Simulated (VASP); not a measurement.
# ScAg3 (Fm-3m) in VASP: notebook

Runs on ScAg3. Level: PBEsol+D4. Tasks: single point.

Program: VASP 6.6.1. These are calculated values, not measurements. Logs are shortened: lines on timing, memory, paths and dates and some standing lists are left out, and cuts for length are marked.

**1. Starting point**

It takes space group Fm-3m (No. 225, cubic). Conventional cell: a = 6.640 Å, b = 6.640 Å, c = 6.640 Å, α = 90.00°, β = 90.00°, γ = 90.00°. Around Sc (site symmetry m-3m) lie 8 Ag at 2.88 Å. Ag (site symmetry -43m) is surrounded by 4 Sc at 2.88 Å and 4 Ag at 2.88 Å. Around Ag (site symmetry m-3m) lie 8 Ag at 2.88 Å.

The cell comes from a database or a generator and needn't be the stable form of this composition.

**2. Single point, PBEsol+D4**

INCAR reads:

```
SYSTEM = ScAg3
PREC     = Accurate       ! precision mode
ENCUT    = 520            ! plane-wave cutoff, eV
EDIFF    = 1E-7           ! SCF threshold, eV
ISMEAR   = 1              ! smearing method
SIGMA    = 0.01           ! smearing width, eV
LREAL    = .False.        ! projectors in reciprocal space
LASPH    = .True.         ! aspherical terms in the spheres
NELM     = 100            ! most SCF steps
ALGO     = Normal         ! electronic algorithm
ISIF     = 2              ! what is computed and relaxed
LWAVE    = .False.        ! write WAVECAR
LCHARG   = .True.         ! write CHGCAR
GGA      = PS             ! functional
IVDW     = 13             ! dispersion correction
LELF     = .True.         ! ELF
LVHAR    = .True.       
NBANDS   = 30             ! bands
```

KPOINTS reads:

```
regular mesh
0
Gamma
  4 4 4
  0 0 0
```

POSCAR reads:

```
ScAg3
1.0
    0.0000000000      3.3198771300      3.3198771300
    3.3198771300      0.0000000000      3.3198771300
    3.3198771300      3.3198771300      0.0000000000
Sc Ag
1 3
Direct
    0.0000000000      0.0000000000      0.0000000000
    0.2500000000      0.2500000000      0.2500000000
    0.7500000000      0.7500000000      0.7500000000
    0.5000000000      0.5000000000      0.5000000000
```

Potentials or basis: VASP PAW PBE potentials, release 64 (Sc_sv, Ag).

Run with:

```
cat potpaw_PBE.64/Sc_sv/POTCAR potpaw_PBE.64/Ag/POTCAR > POTCAR
mpirun -np 1 vasp_std > vasp.out
```

OUTCAR:

```text
SYSTEM = ScAg3
   PREC = Accurate
   ENCUT = 520
   EDIFF = 1E-7
   ISMEAR = 1
   LREAL = .False.
   LASPH = .True.
   NELM = 100
   ISIF = 2
   GGA = PS
   IVDW = 13

 ion  position               nearest neighbor table
   1  0.000  0.000  0.000-   3 2.88   3 2.88   3 2.88   2 2.88   3 2.88   2 2.88   2 2.88   2 2.88
                             4 3.32   4 3.32   4 3.32   4 3.32   4 3.32   4 3.32
   2  0.250  0.250  0.250-   1 2.88   1 2.88   1 2.88   1 2.88   4 2.88   4 2.88   4 2.88   4 2.88
                             3 3.32   3 3.32   3 3.32   3 3.32   3 3.32   3 3.32
   3  0.750  0.750  0.750-   4 2.88   4 2.88   4 2.88   1 2.88   4 2.88   1 2.88   1 2.88   1 2.88
                             2 3.32   2 3.32   2 3.32   2 3.32   2 3.32   2 3.32
   4  0.500  0.500  0.500-   2 2.88   2 2.88   2 2.88   2 2.88   3 2.88   3 2.88   3 2.88   3 2.88
                             1 3.32   1 3.32   1 3.32   1 3.32   1 3.32   1 3.32

  LATTYP: Found a face centered cubic cell.
 ALAT       =     6.6397542600

  Lattice vectors:

 A1 = (   0.0000000000,   3.3198771300,   3.3198771300)
 A2 = (   3.3198771300,   0.0000000000,   3.3198771300)
 A3 = (   3.3198771300,   3.3198771300,   0.0000000000)

Analysis of symmetry for initial positions (statically):
=====================================================================
 Subroutine PRICEL returns:
 Original cell was already a primitive cell.

 Routine SETGRP: Setting up the symmetry group for a
 face centered cubic supercell.

 Subroutine GETGRP returns: Found 48 space group operations
 (whereof 48 operations were pure point group operations)
 out of a pool of 48 trial point group operations.

The static configuration has the point symmetry O_h .

Analysis of symmetry for dynamics (positions and initial velocities):
=====================================================================
 Subroutine PRICEL returns:
 Original cell was already a primitive cell.

 Routine SETGRP: Setting up the symmetry group for a
 face centered cubic supercell.

 Subroutine GETGRP returns: Found 48 space group operations
 (whereof 48 operations were pure point group operations)
 out of a pool of 48 trial point group operations.

The dynamic configuration has the point symmetry O_h .

 Subroutine INISYM returns: Found 48 space group operations
 (whereof 48 operations are pure point group operations),
 and found     1 'primitive' translations

----------------------------------------------------------------------------------------

                                     Primitive cell

  volume of cell :      73.1806

  direct lattice vectors                    reciprocal lattice vectors
     0.000000000  3.319877130  3.319877130    -0.150607983  0.150607983  0.150607983
     3.319877130  0.000000000  3.319877130     0.150607983 -0.150607983  0.150607983
     3.319877130  3.319877130  0.000000000     0.150607983  0.150607983 -0.150607983

  length of vectors
     4.695015263  4.695015263  4.695015263     0.260860679  0.260860679  0.260860679

  position of ions in fractional coordinates (direct lattice)
     0.000000000  0.000000000  0.000000000
     0.250000000  0.250000000  0.250000000
     0.750000000  0.750000000  0.750000000
     0.500000000  0.500000000  0.500000000

  ion indices of the primitive-cell ions
   primitive index   ion index
                 1           1
                 2           2
                 3           3
                 4           4

----------------------------------------------------------------------------------------

 KPOINTS: regular mesh

Automatic generation of k-mesh.
 Grid dimensions read from file:
 generate k-points for:    4    4    4

 Generating k-lattice:

  Cartesian coordinates                     Fractional coordinates (reciprocal lattice)
    -0.037651996  0.037651996  0.037651996     0.250000000  0.000000000  0.000000000
     0.037651996 -0.037651996  0.037651996     0.000000000  0.250000000  0.000000000
     0.037651996  0.037651996 -0.037651996     0.000000000  0.000000000  0.250000000

  Length of vectors
     0.065215170  0.065215170  0.065215170

  Shift w.r.t. Gamma in fractional coordinates (k-lattice)
     0.000000000  0.000000000  0.000000000

 Subroutine IBZKPT returns following result:
 ===========================================

 Found      8 irreducible k-points:

 Following reciprocal coordinates:
            Coordinates               Weight
  0.000000  0.000000  0.000000      1.000000
  0.250000  0.000000  0.000000      8.000000
  0.500000  0.000000  0.000000      4.000000
  0.250000  0.250000  0.000000      6.000000
  0.500000  0.250000  0.000000     24.000000
 -0.250000  0.250000  0.000000     12.000000
  0.500000  0.500000  0.000000      3.000000
 -0.250000  0.500000  0.250000      6.000000
   k-points           NKPTS =      8   k-points in BZ     NKDIM =      8   number of bands    NBANDS=     30
   number of dos      NEDOS =    301   number of ions     NIONS =      4
   total plane-waves  NPLWV =  46656
   dimension x,y,z NGX =    36 NGY =   36 NGZ =   36
   dimension x,y,z NGXF=    72 NGYF=   72 NGZF=   72
   ions per type =               1   3
   NGX,Y,Z   is equivalent  to a cutoff of  12.75, 12.75, 12.75 a.u.
   NGXF,Y,Z  is equivalent  to a cutoff of  25.49, 25.49, 25.49 a.u.
 SYSTEM =  ScAg3
   PREC   = accura    normal or accurate (medium, high low for compatibility)
   ISTART =      0    job   : 0-new  1-cont  2-samecut
   ICHARG =      2    charge: 1-file 2-atom 10-const
   ISPIN  =      1    spin polarized calculation?
   LNONCOLLINEAR =      F non collinear calculations
   LSORBIT =      F    spin-orbit coupling
   LASPH  =      T    aspherical Exc in radial PAW
   ENCUT  =  520.0 eV  38.22 Ry    6.18 a.u.   8.73  8.73  8.73*2*pi/ulx,y,z
   NELM   =    100;   NELMIN=  2; NELMDL= -5     # of ELM steps
   EDIFF  = 0.1E-06   stopping-criterion for ELM
   LREAL  =      F    real-space projection
   EDIFFG = 0.1E-05   stopping-criterion for IOM
   NSW    =      0    number of steps for IOM
   IBRION =     -1    ionic relax: 0-MD 1-quasi-New 2-CG
   NFREE  =      0    steps in history (QN), initial steepest desc. (CG)
   ISIF   =      2    stress and relaxation
   ISYM   =      2    0-nonsym 1-usesym 2-fastsym
   POTIM  = 0.5000    time-step for ionic-motion
   TEBEG  =    0.0;   TEEND  =   0.0 temperature during run
   PSTRESS=    0.0 pullay stress
   NELECT =      44.0000    total number of electrons
   NUPDOWN=      -1.0000    fix difference up-down
   EMIN   =  10.00;   EMAX   =-10.00  energy-range for DOS
   EFERMI =   0.00;   METHOD = LEGACY
   ISMEAR =     1;   SIGMA  =   0.01  broadening in eV -4-tet -1-fermi 0-gaus
   EFERMI_NEDOS =   21; number of points for ismear=-14 and -15
   IALGO  =     38    algorithm
   IMIX   =      4    mixing-type and parameters
     AMIX     =   0.40;   BMIX     =  1.00
     AMIX_MAG =   1.60;   BMIX_MAG =  1.00
  volume/ion in A,a.u.               =      18.30       123.46
  Fermi-wavevector in a.u.,A,eV,Ry     =   1.381742  2.611114 25.976403  1.909212
  Thomas-Fermi vector in A             =   2.506498
   LORBIT       =      0    0 simple, 1 ext, 2 COOP (PROOUT), +10 PAW based schemes
   GGA     = PS    functional components
   LHFCALC =     F    Hartree Fock is set to
   AEXX    =    0.0000 exact exchange contribution
   IVDW    =    13    specifies the selected vdW correction
   LEPSILON=     F    determine dielectric tensor
   LRPA    =     F    only Hartree local field effects (RPA)
 non-spin polarized calculation
 Methfessel and Paxton  Order N= 1 SIGMA  =   0.01
  energy-cutoff  :      520.00
  volume of cell :       73.18
 maximum number of plane-waves:      1996
 NGX is ok and might be reduce to    36
   NGX = 17   NGY = 17   NGZ = 17

 number of electron      44.0000015 magnetization

 Free energy of the ion-electron system (eV)
  ---------------------------------------------------
  ext. energy  EPLUGINS =         0.00000000
  ---------------------------------------------------
  free energy    TOTEN  =       -17.29847552 eV

  energy without entropy =      -17.29825405  energy(sigma->0) =      -17.29840170

 E-fermi :   7.3789     XC(G=0): -11.8409

 val. band max:        7.3375594562   @ k =   0.2500   0.2500   0.0000
 cond. band min:       7.3848746688   @ k =   0.5000   0.2500   0.0000
 fundamental gap:      0.0473152126
 Fermi energy:         7.3789488272

 k-point     1 :       0.0000    0.0000    0.0000
  band No.  band energies     occupation
      1     -42.6678      2.00000
      2     -21.3773      2.00000
      3     -21.3773      2.00000
      4     -21.3773      2.00000
      5      -0.1125      2.00000
      6       1.1952      2.00000
[... 22 lines left out ...]
     29      13.0371      0.00000
     30      14.0338      0.00000

 k-point     2 :       0.2500    0.0000    0.0000
  band No.  band energies     occupation
      1     -42.6675      2.00000
      2     -21.3808      2.00000
      3     -21.3776      2.00000
      4     -21.3776      2.00000
      5       0.5885      2.00000
      6       1.4651      2.00000
[... 22 lines left out ...]
     29      12.8285      0.00000
     30      13.4734      0.00000

 k-point     3 :       0.5000    0.0000    0.0000
  band No.  band energies     occupation
      1     -42.6673      2.00000
      2     -21.3843      2.00000
      3     -21.3779      2.00000
      4     -21.3779      2.00000
      5       1.6674      2.00000
      6       1.8118      2.00000
[... 22 lines left out ...]
     29      12.2473      0.00000
     30      13.3710      0.00000

 k-point     4 :       0.2500    0.2500    0.0000
  band No.  band energies     occupation
      1     -42.6675      2.00000
      2     -21.3814      2.00000
      3     -21.3779      2.00000
      4     -21.3779      2.00000
      5       0.8069      2.00000
      6       1.4508      2.00000
[... 22 lines left out ...]
     29      12.5370      0.00000
     30      12.5777      0.00000

 k-point     5 :       0.5000    0.2500    0.0000
  band No.  band energies     occupation
      1     -42.6672      2.00000
      2     -21.3832      2.00000
      3     -21.3795      2.00000
      4     -21.3782      2.00000
      5       1.3733      2.00000
      6       1.5021      2.00000
[... 22 lines left out ...]
     29      12.5134      0.00000
     30      14.8552      0.00000

 k-point     6 :      -0.2500    0.2500    0.0000
  band No.  band energies     occupation
      1     -42.6673      2.00000
      2     -21.3821      2.00000
      3     -21.3797      2.00000
      4     -21.3779      2.00000
      5       1.2511      2.00000
      6       1.5485      2.00000
[... 22 lines left out ...]
     29      12.4216      0.00000
     30      14.4984      0.00000

 k-point     7 :       0.5000    0.5000    0.0000
  band No.  band energies     occupation
      1     -42.6671      2.00000
      2     -21.3847      2.00000
      3     -21.3784      2.00000
      4     -21.3784      2.00000
      5       1.1104      2.00000
      6       1.2340      2.00000
[... 22 lines left out ...]
     29      12.4460      0.00000
     30      12.8801      0.00000

 k-point     8 :      -0.2500    0.5000    0.2500
  band No.  band energies     occupation
      1     -42.6671      2.00000
      2     -21.3816      2.00000
      3     -21.3816      2.00000
      4     -21.3787      2.00000
      5       1.4639      2.00000
      6       1.4639      2.00000
[... 22 lines left out ...]
     29      14.6428      0.00000
     30      14.8862      0.00000

------------------------ aborting loop because EDIFF is reached ----------------------------------------

  DFT-D4 for vdW energy calculation

  Edisp (eV):   -1.11742

  FORCE on cell =-STRESS in cart. coord.  units (eV):
  Direction    XX          YY          ZZ          XY          YZ          ZX
  --------------------------------------------------------------------------------------
  -------------------------------------------------------------------------------------
  Total      -2.56906    -2.56906    -2.56906     0.00000     0.00000    -0.00000
  in kB     -56.24554   -56.24554   -56.24554     0.00000     0.00000    -0.00000
  external pressure =      -56.25 kB  Pullay stress =        0.00 kB

 VOLUME and BASIS-vectors are now :
 -----------------------------------------------------------------------------
  energy-cutoff  :      520.00
  volume of cell :       73.18
      direct lattice vectors                 reciprocal lattice vectors
     0.000000000  3.319877130  3.319877130    -0.150607983  0.150607983  0.150607983
     3.319877130  0.000000000  3.319877130     0.150607983 -0.150607983  0.150607983
     3.319877130  3.319877130  0.000000000     0.150607983  0.150607983 -0.150607983

 POSITION                                       TOTAL-FORCE (eV/Angst)
 -----------------------------------------------------------------------------------
      0.00000      0.00000      0.00000        -0.000000     -0.000000      0.000000
      1.65994      1.65994      1.65994         0.000000      0.000000      0.000000
      4.97982      4.97982      4.97982        -0.000000     -0.000000     -0.000000
      3.31988      3.31988      3.31988        -0.000000     -0.000000      0.000000
 -----------------------------------------------------------------------------------
    total drift:                                0.000000      0.000000      0.000000

  FREE ENERGIE OF THE ION-ELECTRON SYSTEM (eV)
  ---------------------------------------------------
  free  energy   TOTEN  =       -18.4158931614 eV

  energy  without entropy=      -18.4156716961  energy(sigma->0) =      -18.41581934
```

Wall time 24 s (1 thread of AMD EPYC 7R13 (Zen 3), shared host); peak memory 0.17 GiB.

Results:

| Property | Result |
| --- | --- |
| Free energy | -18.4159 eV |
| Pressure | -5.6 GPa |
| Band gap on the k mesh | none (metal or under the smearing width) |
| Dispersion energy per atom | -0.279 eV |

Levels at points of the mesh, in eV from the Fermi level:
```
           k point  band 19  band 20  band 21  band 22  band 23  band 24  band 25  band 26
(0.00, 0.00, 0.00)    -3.88    -3.88     0.51     0.51     0.51     1.86     1.86     4.50
(0.50, 0.00, 0.00)    -3.71    -3.71    -2.81     0.21     0.21     1.58     1.61     1.61
(0.50, 0.50, 0.00)    -3.74    -2.78    -2.36    -0.25    -0.17    -0.17     1.61     1.69
```

Caveat: the k mesh is coarse (spacing up to 0.41 Å⁻¹), so the values aren't converged; the PAW data sets were made with another functional, which shifts forces and pressure a little; pairwise dispersion overbinds metals, which lowers pressure and volume.

**3. Single point, PBEsol+D4**

INCAR reads:

```
SYSTEM = ScAg3
PREC     = Accurate       ! precision mode
ENCUT    = 520            ! plane-wave cutoff, eV
EDIFF    = 1E-6           ! SCF threshold, eV
ISMEAR   = 1              ! smearing method
SIGMA    = 0.01           ! smearing width, eV
LREAL    = .False.        ! projectors in reciprocal space
LASPH    = .True.         ! aspherical terms in the spheres
NELM     = 60             ! most SCF steps
ALGO     = Normal         ! electronic algorithm
ISIF     = 2              ! what is computed and relaxed
LWAVE    = .False.        ! write WAVECAR
LCHARG   = .False.        ! write CHGCAR
GGA      = PS             ! functional
IVDW     = 13             ! dispersion correction
NBANDS   = 30             ! bands
```

KPOINTS reads:

```
Automatic mesh
0
Gamma
  5 5 5
  0 0 0
```

POSCAR is that of step 2.

Potentials or basis: VASP PAW PBE potentials, release 64 (Sc_sv, Ag).

Run with:

```
cat potpaw_PBE.64/Sc_sv/POTCAR potpaw_PBE.64/Ag/POTCAR > POTCAR
mpirun -np 1 vasp_std > vasp.out
```

OUTCAR:

```text
SYSTEM = ScAg3
   PREC = Accurate
   ENCUT = 520
   EDIFF = 1E-6
   ISMEAR = 1
   LREAL = .False.
   LASPH = .True.
   NELM = 60
   ISIF = 2
   GGA = PS
   IVDW = 13

 ion  position               nearest neighbor table
   1  0.000  0.000  0.000-   3 2.88   3 2.88   3 2.88   2 2.88   3 2.88   2 2.88   2 2.88   2 2.88
                             4 3.32   4 3.32   4 3.32   4 3.32   4 3.32   4 3.32
   2  0.250  0.250  0.250-   1 2.88   1 2.88   1 2.88   1 2.88   4 2.88   4 2.88   4 2.88   4 2.88
                             3 3.32   3 3.32   3 3.32   3 3.32   3 3.32   3 3.32
[... 524 lines left out ...]
  -------------------------------------------------------------------------------------
  Total      -2.65413    -2.65413    -2.65413    -0.00000    -0.00000     0.00000
  in kB     -58.10820   -58.10820   -58.10820    -0.00000    -0.00000     0.00000
  external pressure =      -58.11 kB  Pullay stress =        0.00 kB

 VOLUME and BASIS-vectors are now :
 -----------------------------------------------------------------------------
  energy-cutoff  :      520.00
  volume of cell :       73.18
      direct lattice vectors                 reciprocal lattice vectors
     0.000000000  3.319877130  3.319877130    -0.150607983  0.150607983  0.150607983
     3.319877130  0.000000000  3.319877130     0.150607983 -0.150607983  0.150607983
     3.319877130  3.319877130  0.000000000     0.150607983  0.150607983 -0.150607983

 POSITION                                       TOTAL-FORCE (eV/Angst)
 -----------------------------------------------------------------------------------
      0.00000      0.00000      0.00000        -0.000000     -0.000000     -0.000000
      1.65994      1.65994      1.65994        -0.000000     -0.000000     -0.000000
      4.97982      4.97982      4.97982         0.000000      0.000000      0.000000
      3.31988      3.31988      3.31988        -0.000000     -0.000000     -0.000000
 -----------------------------------------------------------------------------------
    total drift:                                0.000000      0.000000      0.000000

  FREE ENERGIE OF THE ION-ELECTRON SYSTEM (eV)
  ---------------------------------------------------
  free  energy   TOTEN  =       -18.3996785226 eV

  energy  without entropy=      -18.3989739939  energy(sigma->0) =      -18.39944368
```

Wall time 24 s (1 thread of AMD EPYC 7R13 (Zen 3), shared host); peak memory 0.18 GiB.

What came out:

* Free energy: -18.3997 eV
* Pressure: -5.8 GPa
* Band gap on the k mesh: none (metal or under the smearing width)
* Dispersion energy per atom: -0.279 eV

Caveat: the PAW data sets were made with another functional, which shifts forces and pressure a little; pairwise dispersion overbinds metals, which lowers pressure and volume.
